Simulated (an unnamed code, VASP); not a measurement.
# Cross-check of VSeS between VASP and the unnamed code, part 2 of 2

Wanted: the spread between two codes on one cell, functional and k mesh. Of the first pair: The structure shown is the start of the unnamed-code relaxation below; VASP solves that cell, so the two are compared at the walk's first step.

VASP 6.6.1 and the unnamed code.

So far: The structure; the unnamed code: relaxation, RPBE.

### Step 3. VASP: single point, RPBE, start cell, pair 1

Level of this step: RPBE, spin-polarised from a ferromagnetic start; plane waves and PAW (Se, V_sv, S) (VASP).

The same cell, functional, mesh and smearing now go to VASP, with its own data sets.

Lines of VASP's logs that name or quote its potential files are left out.

The input, INCAR:

```
SYSTEM = VSeS
PREC = Accurate
ENCUT = 400
EDIFF = 1E-06
NELM = 200
ISMEAR = -1
SIGMA = 0.05
LREAL = .FALSE.
ALGO = Normal
GGA = RP
NBANDS = 21
ISPIN = 2
MAGMOM = -0.08 0.87 -0.02
LASPH = .TRUE.
LMAXMIX = 4
LORBIT = 11
LWAVE = .FALSE.
LCHARG = .FALSE.
ISIF = 2
LDIPOL = .TRUE.
IDIPOL = 3
DIPOL = 0.5 0.5 0.317
LVHAR = .TRUE.
GGA_COMPAT = .FALSE.
NELMDL = -8
```

The input, POSCAR:

```
VSeS
1.0
    3.3063730000      0.0000000000      0.0000000000
   -1.6531870000      2.8634030000      0.0000000000
    0.0000000000      0.0000000000     29.9436190000
Se V S
1 1 1
Direct
    0.3333335506      0.6666668995      0.3679160158
    0.0000000000      0.0000000000      0.3166227836
    0.3333335506      0.6666668995      0.2653295849
```

The input, KPOINTS:

```
Automatic mesh
0
Gamma
8 8 1
0 0 0
```

The projector-augmented-wave data sets are Se, V_sv and S (PBE family, release 64).

The run is started by

```sh
$ mpirun -np 1 vasp_std
```

Numbers of over 12 decimals in the logs are rounded to 6 here.

What it wrote:

```text
[banner, memory and clock lines left out]
running    1 mpi-ranks, on    1 nodes
 distrk:  each k-point on    1 cores,    1 groups
 distr:  one band on    1 cores,    1 groups

 POSCAR found type information on POSCAR SeV S
 POSCAR found :  3 types and       3 ions
|                                                                             |
|               ----> ADVICE to this user running VASP <----                  |
|                                                                             |
|     You enforced a specific xc type in the INCAR file but a different       |
|     [... a line on the potential file left out ...]
|     I HOPE YOU KNOW WHAT YOU ARE DOING!                                     |
|                                                                             |

 LDA part: xc-table for (Slater+PW92), standard interpolation
 POSCAR, INCAR and KPOINTS ok, starting setup
 FFT: planning ... GRIDC
 FFT: planning ... GRID_SOFT
 FFT: planning ... GRID
 WAVECAR not read
 entering main loop
       N       E                     dE             d eps       ncg     rms          rms(c)
DAV:   1     0.128939691515E+03    0.12894E+03   -0.11007E+04  1152   0.703E+02
DAV:   2    -0.989481552791E+01   -0.13883E+03   -0.13562E+03  1143   0.201E+02
DAV:   3    -0.208620056390E+02   -0.10967E+02   -0.10821E+02  1032   0.498E+01
DAV:   4    -0.211079569410E+02   -0.24595E+00   -0.24576E+00  1097   0.838E+00
DAV:   5    -0.211121737976E+02   -0.42169E-02   -0.42157E-02  1077   0.108E+00
DAV:   6    -0.211123173343E+02   -0.14354E-03   -0.14354E-03  1146   0.192E-01
DAV:   7    -0.211123234511E+02   -0.61169E-05   -0.61165E-05  1093   0.345E-02
DAV:   8    -0.211123237575E+02   -0.30637E-06   -0.30640E-06   946   0.709E-03    0.207E+01
DAV:   9    -0.247448291246E+02   -0.36325E+01   -0.83574E+01   928   0.505E+01    0.285E+01
DAV:  10    -0.198494834023E+02    0.48953E+01   -0.12494E+02  1066   0.673E+01    0.127E+01
DAV:  11    -0.182232133321E+02    0.16263E+01   -0.47388E+00   939   0.133E+01    0.614E+00
DAV:  12    -0.177692839672E+02    0.45393E+00   -0.11323E+00  1061   0.644E+00    0.231E+00
DAV:  13    -0.177390245566E+02    0.30259E-01   -0.21896E-01  1009   0.261E+00    0.143E+00
DAV:  14    -0.177589567008E+02   -0.19932E-01   -0.35839E-01   963   0.345E+00    0.180E+00
[...]
DAV:  31    -0.178148117425E+02   -0.21804E-03   -0.78433E-06   944   0.200E-02    0.313E-03
DAV:  32    -0.178148714363E+02   -0.59694E-04   -0.14351E-06   844   0.797E-03    0.159E-03
DAV:  33    -0.178149328014E+02   -0.61365E-04   -0.84344E-07   811   0.518E-03    0.175E-03
DAV:  34    -0.178149798954E+02   -0.47094E-04   -0.54025E-07   773   0.390E-03    0.744E-04
DAV:  35    -0.178149990298E+02   -0.19134E-04   -0.47998E-07   771   0.414E-03    0.416E-04
DAV:  36    -0.178150039771E+02   -0.49473E-05   -0.22160E-07   713   0.286E-03    0.274E-04
DAV:  37    -0.178150065863E+02   -0.26092E-05   -0.90822E-08   689   0.161E-03    0.146E-04
DAV:  38    -0.178150074257E+02   -0.83937E-06   -0.26395E-08   683   0.881E-04
   1 F= -.17815007E+02 E0= -.17814022E+02  d E =-.197129E-02  mag=     0.9908
```

Parts of OUTCAR (step 3):

```text
ion  position               nearest neighbor table
   1  0.333  0.667  0.368-   2 2.45   2 2.45   2 2.45
   2  0.000  0.000  0.317-   3 2.45   1 2.45   3 2.45   3 2.45   1 2.45   1 2.45
   3  0.333  0.667  0.265-   2 2.45   2 2.45   2 2.45

  LATTYP: Found a hexagonal cell.
 ALAT       =     3.3063730000
 C/A-ratio  =     9.0563342369

 Subroutine GETGRP returns: Found  6 space group operations
 (whereof  6 operations were pure point group operations)

The static configuration has the point symmetry C_3v.

 Found     10 irreducible k-points:

   k-points           NKPTS =     10   k-points in BZ     NKDIM =     10   number of bands    NBANDS=     21

   dimension x,y,z NGX =    24 NGY =   24 NGZ =  196
   dimension x,y,z NGXF=    48 NGYF=   48 NGZF=  392

   ENCUT  =  400.0 eV  29.40 Ry    5.42 a.u.   5.39  5.39 48.83*2*pi/ulx,y,z

   NELECT =      25.0000    total number of electrons

 k-points in reciprocal lattice and weights: Automatic mesh
   0.00000000  0.00000000  0.00000000       0.016
   0.12500000  0.00000000  0.00000000       0.094
   0.25000000  0.00000000  0.00000000       0.094
   0.37500000  0.00000000  0.00000000       0.094
   0.50000000  0.00000000  0.00000000       0.047
   0.12500000  0.12500000  0.00000000       0.094
   0.25000000  0.12500000  0.00000000       0.188
   0.37500000  0.12500000  0.00000000       0.188
   0.25000000  0.25000000  0.00000000       0.094
   0.37500000  0.25000000  0.00000000       0.094

 dipolmoment           0.000000      0.000000     -0.033116 electrons x Angstroem

 average (electrostatic) potential at core
       1 -61.5844       2 -84.3601       3 -94.6416

 E-fermi :  -3.3901

 spin component 1
 k-point     1 :       0.0000    0.0000    0.0000
  band No.  band energies     occupation
    ...
      9      -5.4635      1.00000
     10      -4.7352      1.00000
     11      -4.4515      1.00000
     12      -4.4515      1.00000
     13      -3.4708      0.83393
     14      -1.2767      0.00000
     15      -1.2767      0.00000
     16      -0.6209      0.00000
     17      -0.6209      0.00000
     18       1.2566      0.00000
    ...

 k-point     2 :       0.1250    0.0000    0.0000
  band No.  band energies     occupation
    ...
      9      -5.3378      1.00000
     10      -5.2366      1.00000
     11      -4.6998      1.00000
     12      -4.2530      1.00000
     13      -3.5882      0.98134
     14      -1.6450      0.00000
     15      -1.3622      0.00000
     16      -1.2806      0.00000
     17      -0.6665      0.00000
     18       1.5898      0.00000
    ...

 k-point     3 :       0.2500    0.0000    0.0000
  band No.  band energies     occupation
    ...
      9      -6.1737      1.00000
     10      -5.1973      1.00000
     11      -5.0099      1.00000
     12      -4.4518      1.00000
     13      -3.9900      0.99999
     14      -2.0600      0.00000
     15      -1.8554      0.00000
     16      -1.4169      0.00000
     17      -0.4939      0.00000
     18       2.3589      0.00000
    ...

 k-point     4 :       0.3750    0.0000    0.0000
  band No.  band energies     occupation
    ...
      9      -7.1026      1.00000
     10      -5.6026      1.00000
     11      -4.6570      1.00000
     12      -4.6391      1.00000
     13      -4.2394      1.00000
     14      -2.3560      0.00000
     15      -2.2434      0.00000
     16      -0.8390      0.00000
     17      -0.3299      0.00000
     18       2.5756      0.00000
    ...

 k-point     5 :       0.5000    0.0000    0.0000
  band No.  band energies     occupation
    ...
      9      -6.9622      1.00000
     10      -5.7532      1.00000
     11      -4.7079      1.00000
     12      -4.4637      1.00000
     13      -4.1586      1.00000
     14      -2.5598      0.00000
     15      -2.3427      0.00000
     16      -0.5060      0.00000
     17      -0.2772      0.00000
     18       1.8817      0.00000
    ...

 k-point     6 :       0.1250    0.1250    0.0000
  band No.  band energies     occupation
    ...
      9      -5.7561      1.00000
     10      -5.3376      1.00000
     11      -5.1981      1.00000
     12      -4.1751      1.00000
     13      -3.8556      0.99991
     14      -1.9555      0.00000
     15      -1.7833      0.00000
     16      -1.6399      0.00000
     17      -0.5425      0.00000
     18       2.1356      0.00000
    ...

  Total        0.0354129      0.0354129      0.4991636     -0.0000000      0.0000000      0.0000000
  in kB        0.2001399      0.2001399      2.8210768     -0.0000000      0.0000000      0.0000000
  external PRESSURE =       1.0737855 kB  Pullay stress =       0.0000000 kB

  energy-cutoff  :      400.00
  volume of cell :      283.49
      direct lattice vectors                 reciprocal lattice vectors
     3.306373000  0.000000000  0.000000000     0.302446215  0.174617457  0.000000000
    -1.653187000  2.863403000  0.000000000     0.000000000  0.349234809  0.000000000
     0.000000000  0.000000000 29.943619000     0.000000000  0.000000000  0.033396097

 POSITION                                       TOTAL-FORCE (eV/Angst)
 -----------------------------------------------------------------------------------
      0.00000      1.90894     11.01674        -0.000000     -0.000000      1.239923
      0.00000      0.00000      9.48083        -0.000000      0.000000     -2.045473
      0.00000      1.90894      7.94493         0.000000      0.000000      0.805550
 -----------------------------------------------------------------------------------
    total drift:                               -0.000263     -0.000541     -0.000213

  FREE ENERGIE OF THE ION-ELECTRON SYSTEM (eV)
  ---------------------------------------------------
  free  energy   TOTEN  =       -17.8150074257 eV

  energy  without entropy=      -17.8130361310  energy(sigma->0) =      -17.81402178

 vacuum level on the upper side and lower side of the slab         1.911         2.544

 total charge
# of ion       s       p       d       tot
------------------------------------------
    1        1.477   2.367   0.052   3.896
    2        2.233   6.211   3.009  11.453
    3        1.368   2.307   0.000   3.675
--------------------------------------------------
tot          5.079  10.884   3.062  19.025

 magnetization (x)
# of ion       s       p       d       tot
------------------------------------------
    1       -0.002  -0.069   0.007  -0.063
    2        0.013   0.013   0.974   1.000
    3       -0.002  -0.071   0.000  -0.073
--------------------------------------------------
tot          0.010  -0.127   0.981   0.864

[... 6 further parts left out ...]
```

The cell holds one magnetic atom, so no antiferromagnetic order fits into it.

### Step 4. Side by side

Known differences besides the potentials themselves: VASP starts from the moments at which the unnamed code ended; the unnamed code cuts the interaction across the vacuum, VASP repeats the sheet with a dipole correction (LDIPOL); the data sets hold 35 valence electrons in the unnamed code (on its default PAW (the set named soft_2) files) and 25 in VASP; the cutoff is 420 eV in the unnamed code and 400 eV in VASP; the unnamed code makes its cores anew for this functional, VASP keeps those of its PBE data sets. Total energies have different zeros and are not compared.

Forces (eV/Å; atoms numbered as in POSCAR):

```tsv
atom	unnamed code x, y, z	VASP x, y, z
Se1	0.000, 0.000, 1.209	0.000, 0.000, 1.240
V2	0.000, 0.000, -2.019	0.000, 0.000, -2.045
S3	0.000, 0.000, 0.810	0.000, 0.000, 0.806
```

The forces differ by 14 meV/Å r.m.s., which is 1.6 % of the r.m.s. force of 0.841 eV/Å (both taken over all components). Moments aren't recorded for both runs of this pair, so they may hold unlike magnetic states. Where the cell holds vacuum, a pressure given here is an average over it and none of the material.

### Step 5. The unnamed code: relaxation, RPBE

This run makes the geometry at which the two programs are then compared.

The structure compared here is the end of the unnamed-code relaxation.

This is the run of step 2 again, met here at its other cell.

### Step 6. VASP: single point, RPBE, relaxed cell, pair 2

The same cell, functional, mesh and smearing now go to VASP, with its own data sets.

INCAR is that of step 3.

The input, POSCAR:

```
VSeS
1.0
    3.2987586372      0.0000000000      0.0000000000
   -1.6493793186      2.8568087807      0.0000000000
    0.0000000000      0.0000000000     29.9436188160
Se V S
1 1 1
Direct
    0.3333333333      0.6666666667      0.3695486125
    0.0000000000      0.0000000000      0.3139923367
    0.3333333333      0.6666666667      0.2663274447
```

KPOINTS is that of step 3.

The run is started by

```sh
$ mpirun -np 1 vasp_std
```

What it wrote:

```text
[banner, memory and clock lines left out]
running    1 mpi-ranks, on    1 nodes
[...]
[... a notice as in an earlier step ...]

 LDA part: xc-table for (Slater+PW92), standard interpolation
 POSCAR, INCAR and KPOINTS ok, starting setup
[...]
entering main loop
       N       E                     dE             d eps       ncg     rms          rms(c)
DAV:   1     0.134760181738E+03    0.13476E+03   -0.10964E+04  1136   0.703E+02
DAV:   2    -0.921900675647E+01   -0.14398E+03   -0.14064E+03  1120   0.204E+02
DAV:   3    -0.209313956541E+02   -0.11712E+02   -0.11489E+02   996   0.513E+01
DAV:   4    -0.212108265379E+02   -0.27943E+00   -0.27897E+00  1109   0.891E+00
[...]
DAV:  37    -0.179378859076E+02   -0.28690E-05   -0.69182E-08   670   0.129E-03    0.225E-04
DAV:  38    -0.179378870441E+02   -0.11365E-05   -0.32937E-08   702   0.969E-04    0.166E-04
DAV:  39    -0.179378877508E+02   -0.70671E-06   -0.13228E-08   635   0.577E-04
   1 F= -.17937888E+02 E0= -.17936055E+02  d E =-.366480E-02  mag=     0.9780
```

Hardware: 1 MPI rank of Intel Xeon Platinum 8488C (Sapphire Rapids), shared host.

Parts of OUTCAR (step 6):

```text
  Total       -0.1520949     -0.1520949     -0.1244276     -0.0000000      0.0000000      0.0000000
  in kB       -0.8635536     -0.8635536     -0.7064660     -0.0000000      0.0000000      0.0000000
  external PRESSURE =      -0.8111911 kB  Pullay stress =       0.0000000 kB

 POSITION                                       TOTAL-FORCE (eV/Angst)
 -----------------------------------------------------------------------------------
     -0.00000      1.90454     11.06562        -0.000000      0.000000      0.019611
      0.00000      0.00000      9.40207         0.000000     -0.000000     -0.011759
     -0.00000      1.90454      7.97481         0.000000     -0.000000     -0.007852
 -----------------------------------------------------------------------------------
    total drift:                                0.000000     -0.000000     -0.000800

  FREE ENERGIE OF THE ION-ELECTRON SYSTEM (eV)
  ---------------------------------------------------
  free  energy   TOTEN  =       -17.9378877508 eV

  energy  without entropy=      -17.9342229517  energy(sigma->0) =      -17.93605535

 magnetization (x)
# of ion       s       p       d       tot
------------------------------------------
    1       -0.002  -0.090   0.004  -0.088
    2        0.012   0.013   0.946   0.971
    3       -0.001  -0.036   0.000  -0.037
--------------------------------------------------
tot          0.009  -0.113   0.950   0.846

[... 1 part as in an earlier step ...]

[... 2 further parts left out ...]
[key lines of the parts left out:]
E-fermi :  -3.2579
```

### Step 7. Side by side

What differs besides the data sets and the points named for the pairs above, as far as they apply: the data sets hold 35 valence electrons in the unnamed code (on its default PAW (the set named soft_2) files) and 25 in VASP; site moments are counted in spheres of each program's own size. Total energies have different zeros and are not compared.

The two programs side by side:

```tsv
quantity	unnamed code	VASP	difference
total moment (μB)	0.98	0.98	0.00
moment on V2 (μB)	0.87	0.97	-0.10
moment on Se1 (μB)	-0.08	-0.09	+0.01
```

The largest component of a force difference here is 25 meV/Å. Where the cell holds vacuum, a pressure given here is an average over it and none of the material.

### Step 8. Outcome

| Quantity | Value |
| --- | --- |
| r.m.s. force difference (single point, RPBE, start cell, pair 1) | 1.6 % of the r.m.s. force |
| difference in total moment (single point, RPBE, relaxed cell, pair 2) | -6.7e-4 μB |
| r.m.s. force difference (single point, RPBE, relaxed cell, pair 2) | 10 meV/Å |

The r.m.s. force difference is 10 meV/Å (single point, RPBE, relaxed cell, pair 2), within the 12 meV/Å picked in this series as the mark of a large difference. The data sets hold unlike numbers of valence electrons (35 in the unnamed code and 25 in VASP), so part of the differences may come from the potentials. How closely two codes agree says nothing of how well the functional describes the real material.

[Lines on the potential files, build, host, timing and source positions are cut from VASP's logs without a mark.]

[Logs are printed without paths, hosts, clocks, repeated set-up lines and the standing remarks that a program may print on its own settings, such as how far it seeks lower states.]

[Hosts, paths, dates, database ids (printed as entryN), source tags and the programs' standing remarks are cut or masked in the printed files.]

[VASP runs that did not converge can be left out without a line of their own.]
